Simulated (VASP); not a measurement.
# CaZn (C2) in VASP: single point with PBEsol

Aim: the single point of CaZn with PBEsol.

Everything below comes from runs of VASP 6.6.1. Logs are shortened: lines on timing, memory, paths and dates and some standing lists are left out, and cuts for length are marked.

**1. The cell of the first run**

Symmetry: C2, No. 5, monoclinic system. The conventional cell has a = 4.178 Å, b = 7.277 Å, c = 4.245 Å, α = 90.00°, β = 96.58°, γ = 90.00°. Within 3.8 Å of Ca (site symmetry 2) lie 6 Zn at 2.88 to 3.64 Å. Zn (site symmetry 2) has 6 Ca at 2.88 to 3.64 Å within 3.8 Å.

**2. Single point, PBEsol (strained and its atoms moved)**

Contents of INCAR:

```
SYSTEM = CaZn
  PREC = Accurate
  ENCUT = 520
  EDIFF = 1E-6
  ISMEAR = 0
  SIGMA = 0.1
  LREAL = .False.
  LASPH = .True.
  NELM = 100
  ALGO = Normal
  ISIF = 2
  LWAVE = .False.
  LCHARG = .False.
  GGA = PS
  NBANDS = 18
```

Contents of KPOINTS:

```
Automatic mesh
0
Gamma
  10 10 10
  0 0 0
```

Contents of POSCAR:

```
CaZn
1.0
    4.1714799151      0.0000000000     -0.2296047744
   -2.0857399576      3.6383622311      0.1148023872
   -0.2537748008      0.0000000000      4.2372596603
Ca Zn
1 1
Direct
    0.0368380033      0.0736760067      0.0000000000
    0.6298286667      0.2596573233      0.5000000000
```

Potentials or basis: VASP PAW PBE potentials, release 64 (Ca_sv, Zn).

Command:

```console
cat potpaw_PBE.64/Ca_sv/POTCAR potpaw_PBE.64/Zn/POTCAR > POTCAR
mpirun -np 1 vasp_std > vasp.out
```

OUTCAR:

```text
SYSTEM = CaZn
   PREC = Accurate
   ENCUT = 520
   EDIFF = 1E-6
   ISMEAR = 0
   LREAL = .False.
   LASPH = .True.
   NELM = 100
   ISIF = 2
   GGA = PS

 ion  position               nearest neighbor table
   1  0.037  0.074  0.000-   2 2.88   2 2.88
   2  0.630  0.260  0.500-   1 2.88   1 2.88

  LATTYP: Found a base centered monoclinic cell.
 ALAT       =     4.1777940393
 B/A-ratio  =     1.7417623736
 C/A-ratio  =     1.0160511178
 COS(beta)  =    -0.1145538480

  Lattice vectors:

 A1 = (   2.0857399576,  -3.6383622311,  -0.1148023872)
 A2 = (   2.0857399575,   3.6383622311,  -0.1148023872)
 A3 = (  -0.2537748008,   0.0000000000,   4.2372596603)

Analysis of symmetry for initial positions (statically):
=====================================================================
 Subroutine PRICEL returns:
 Original cell was already a primitive cell.

 Routine SETGRP: Setting up the symmetry group for a
 base centered monoclinic supercell.

 Subroutine GETGRP returns: Found  2 space group operations
 (whereof  2 operations were pure point group operations)
 out of a pool of  4 trial point group operations.

The static configuration has the point symmetry C_2 .

Analysis of symmetry for dynamics (positions and initial velocities):
=====================================================================
 Subroutine PRICEL returns:
 Original cell was already a primitive cell.

 Routine SETGRP: Setting up the symmetry group for a
 base centered monoclinic supercell.

 Subroutine GETGRP returns: Found  2 space group operations
 (whereof  2 operations were pure point group operations)
 out of a pool of  4 trial point group operations.

The dynamic configuration has the point symmetry C_2 .

 Subroutine INISYM returns: Found  2 space group operations
 (whereof  2 operations are pure point group operations),
 and found     1 'primitive' translations

----------------------------------------------------------------------------------------

                                     Primitive cell

  volume of cell :      64.0984

  direct lattice vectors                    reciprocal lattice vectors
     4.171479915  0.000000000 -0.229604774     0.240515940  0.137424470  0.014404802
    -2.085739958  3.638362231  0.114802387     0.000000000  0.274848939  0.000000000
    -0.253774801  0.000000000  4.237259660     0.013032859  0.000000000  0.236782140

  length of vectors
     4.177794039  4.195374892  4.244852303     0.277382228  0.274848939  0.237140543

[... 79 lines left out ...]
   NELM   =    100;   NELMIN=  2; NELMDL= -5     # of ELM steps
   EDIFF  = 0.1E-05   stopping-criterion for ELM
   LREAL  =      F    real-space projection
   EDIFFG = 0.1E-04   stopping-criterion for IOM
   NSW    =      0    number of steps for IOM
   IBRION =     -1    ionic relax: 0-MD 1-quasi-New 2-CG
   NFREE  =      0    steps in history (QN), initial steepest desc. (CG)
   ISIF   =      2    stress and relaxation
   ISYM   =      2    0-nonsym 1-usesym 2-fastsym
   POTIM  = 0.5000    time-step for ionic-motion
   TEBEG  =    0.0;   TEEND  =   0.0 temperature during run
   PSTRESS=    0.0 pullay stress
   NELECT =      22.0000    total number of electrons
   NUPDOWN=      -1.0000    fix difference up-down
   EMIN   =  10.00;   EMAX   =-10.00  energy-range for DOS
   EFERMI =   0.00;   METHOD = LEGACY
   ISMEAR =     0;   SIGMA  =   0.10  broadening in eV -4-tet -1-fermi 0-gaus
   EFERMI_NEDOS =   21; number of points for ismear=-14 and -15
   IALGO  =     38    algorithm
   IMIX   =      4    mixing-type and parameters
     AMIX     =   0.40;   BMIX     =  1.00
     AMIX_MAG =   1.60;   BMIX_MAG =  1.00
  volume/ion in A,a.u.               =      32.05       216.28
  Fermi-wavevector in a.u.,A,eV,Ry     =   1.146217  2.166035 17.875503  1.313812
  Thomas-Fermi vector in A             =   2.282902
   LORBIT       =      0    0 simple, 1 ext, 2 COOP (PROOUT), +10 PAW based schemes
   GGA     = PS    functional components
   LHFCALC =     F    Hartree Fock is set to
   AEXX    =    0.0000 exact exchange contribution
   IVDW    =     0    specifies the selected vdW correction
   LEPSILON=     F    determine dielectric tensor
   LRPA    =     F    only Hartree local field effects (RPA)
 non-spin polarized calculation
 Gauss-broadening in eV      SIGMA  =   0.10
  energy-cutoff  :      520.00
  volume of cell :       64.10
 maximum number of plane-waves:      1744
   NGX = 15   NGY = 15   NGZ = 15

 number of electron      22.0000007 magnetization

 Free energy of the ion-electron system (eV)
  ---------------------------------------------------
  ext. energy  EPLUGINS =         0.00000000
  ---------------------------------------------------
  free energy    TOTEN  =        -3.36692326 eV

  energy without entropy =       -3.36025168  energy(sigma->0) =       -3.36358747

 E-fermi :   1.3171     XC(G=0):  -8.4530

 val. band max:        1.3147421437   @ k =   0.4000   0.2000   0.4000
 cond. band min:       1.3189791949   @ k =   0.5000  -0.0000   0.4000
 fundamental gap:      0.0042370511
 Fermi energy:         1.3170635005

 k-point     1 :       0.0000    0.0000    0.0000
  band No.  band energies     occupation
      1     -40.2403      2.00000
      2     -21.3255      2.00000
      3     -21.3044      2.00000
      4     -21.2665      2.00000
      5      -5.8558      2.00000
      6      -5.8407      2.00000
[... 481 lines left out ...]
      5      -5.8615      2.00000
      6      -5.8352      2.00000
[... 10 lines left out ...]
     17       5.5740      0.00000
     18       6.5060      0.00000

 [... further k-points ...]

------------------------ aborting loop because EDIFF is reached ----------------------------------------

  FORCE on cell =-STRESS in cart. coord.  units (eV):
  Direction    XX          YY          ZZ          XY          YZ          ZX
  --------------------------------------------------------------------------------------
  -------------------------------------------------------------------------------------
  Total       -0.0087826     -1.9877302     -0.4633980      0.0000000      0.0000000      1.3379884
  in kB       -0.2195253    -49.6844930    -11.5829074      0.0000000      0.0000000     33.4438122
  external PRESSURE =     -20.4956419 kB  Pullay stress =       0.0000000 kB

 VOLUME and BASIS-vectors are now :
 -----------------------------------------------------------------------------
  energy-cutoff  :      520.00
  volume of cell :       64.10
      direct lattice vectors                 reciprocal lattice vectors
     4.171479915  0.000000000 -0.229604774     0.240515940  0.137424470  0.014404802
    -2.085739958  3.638362231  0.114802387     0.000000000  0.274848939  0.000000000
    -0.253774801  0.000000000  4.237259660     0.013032859  0.000000000  0.236782140

 POSITION                                       TOTAL-FORCE (eV/Angst)
 -----------------------------------------------------------------------------------
     -0.00000      0.26806      0.00000         0.000000     -0.475007     -0.000000
      1.95885      0.94473      2.00383        -0.000000      0.475007      0.000000
 -----------------------------------------------------------------------------------
    total drift:                               -0.000003      0.000124     -0.000000

  FREE ENERGIE OF THE ION-ELECTRON SYSTEM (eV)
  ---------------------------------------------------
  free  energy   TOTEN  =        -3.3669232584 eV

  energy  without entropy=       -3.3602516787  energy(sigma->0) =       -3.36358747
```

OSZICAR:

```text
N       E                     dE             d eps       ncg     rms          rms(c)
DAV:   1     0.132274496119E+03    0.13227E+03   -0.10341E+04 10152   0.129E+03
DAV:   2     0.289616775958E+01   -0.12938E+03   -0.12691E+03 10570   0.301E+02
DAV:   3    -0.336621997266E+01   -0.62624E+01   -0.62184E+01 17202   0.666E+01
DAV:   4    -0.349701094126E+01   -0.13079E+00   -0.13002E+00 12752   0.709E+00
DAV:   5    -0.350005777777E+01   -0.30468E-02   -0.30445E-02 14510   0.858E-01    0.315E+00
DAV:   6    -0.337622444289E+01    0.12383E+00   -0.78140E-01 11622   0.966E+00    0.184E+00
DAV:   7    -0.336882574650E+01    0.73987E-02   -0.54205E-02 11724   0.264E+00    0.982E-01
DAV:   8    -0.336714517157E+01    0.16806E-02   -0.10203E-02 11410   0.885E-01    0.936E-02
DAV:   9    -0.336691843968E+01    0.22673E-03   -0.11162E-03 13516   0.306E-01    0.269E-02
DAV:  10    -0.336692299842E+01   -0.45587E-05   -0.17427E-04 14862   0.850E-02    0.131E-02
DAV:  11    -0.336692373797E+01   -0.73955E-06   -0.19367E-05 11962   0.383E-02    0.280E-03
DAV:  12    -0.336692325842E+01    0.47955E-06   -0.17465E-06  8698   0.142E-02
   1 F= -.33669233E+01 E0= -.33635875E+01  d E =-.667158E-02
```

Run time: 67 s. Hardware: 1 thread of Intel Xeon 6975P-C (Granite Rapids), shared host; peak memory 0.44 GiB.

What came out:

- Free energy: -3.3669 eV
- Pressure: -2.0 GPa
- Largest force: 0.475 eV/Å
- Band gap on the k mesh: zero (bands 11 and 12 overlap by 1.76 eV)

Forces in eV/Å, atoms in the order of the input:
```
Ca   0.000 -0.475  0.000
Zn   0.000  0.475  0.000
```

Levels at points of the mesh, in eV from the Fermi level:
```
           k point  band 7  band 8  band 9  band 10  band 11  band 12  band 13  band 14  band 15  band 16
(0.00, 0.00, 0.00)   -7.09   -7.04   -7.00    -5.72     1.11     1.93     2.13     2.78     3.46     3.72
(0.50, 0.00, 0.00)   -7.10   -7.03   -6.99    -3.59    -1.85     1.01     1.34     3.39     3.42     4.01
(0.00, 0.50, 0.00)   -7.08   -7.04   -6.99    -3.93    -1.54     1.49     2.08     2.92     3.22     4.08
(0.00, 0.00, 0.50)   -7.10   -7.02   -7.02    -4.20    -2.45     1.95     2.52     2.67     3.08     3.83
(0.50, 0.00, 0.50)   -7.05   -7.04   -6.98    -3.19    -0.56     0.00     1.13     1.92     3.99     4.05
(0.00, 0.50, 0.50)   -7.11   -7.00   -6.99    -2.76    -0.75    -0.62     1.16     1.55     3.99     4.03
```

Caveat: the cell differs from its parent crystal (strained and its atoms moved); the PAW data sets were made with another functional, which shifts forces and pressure a little.
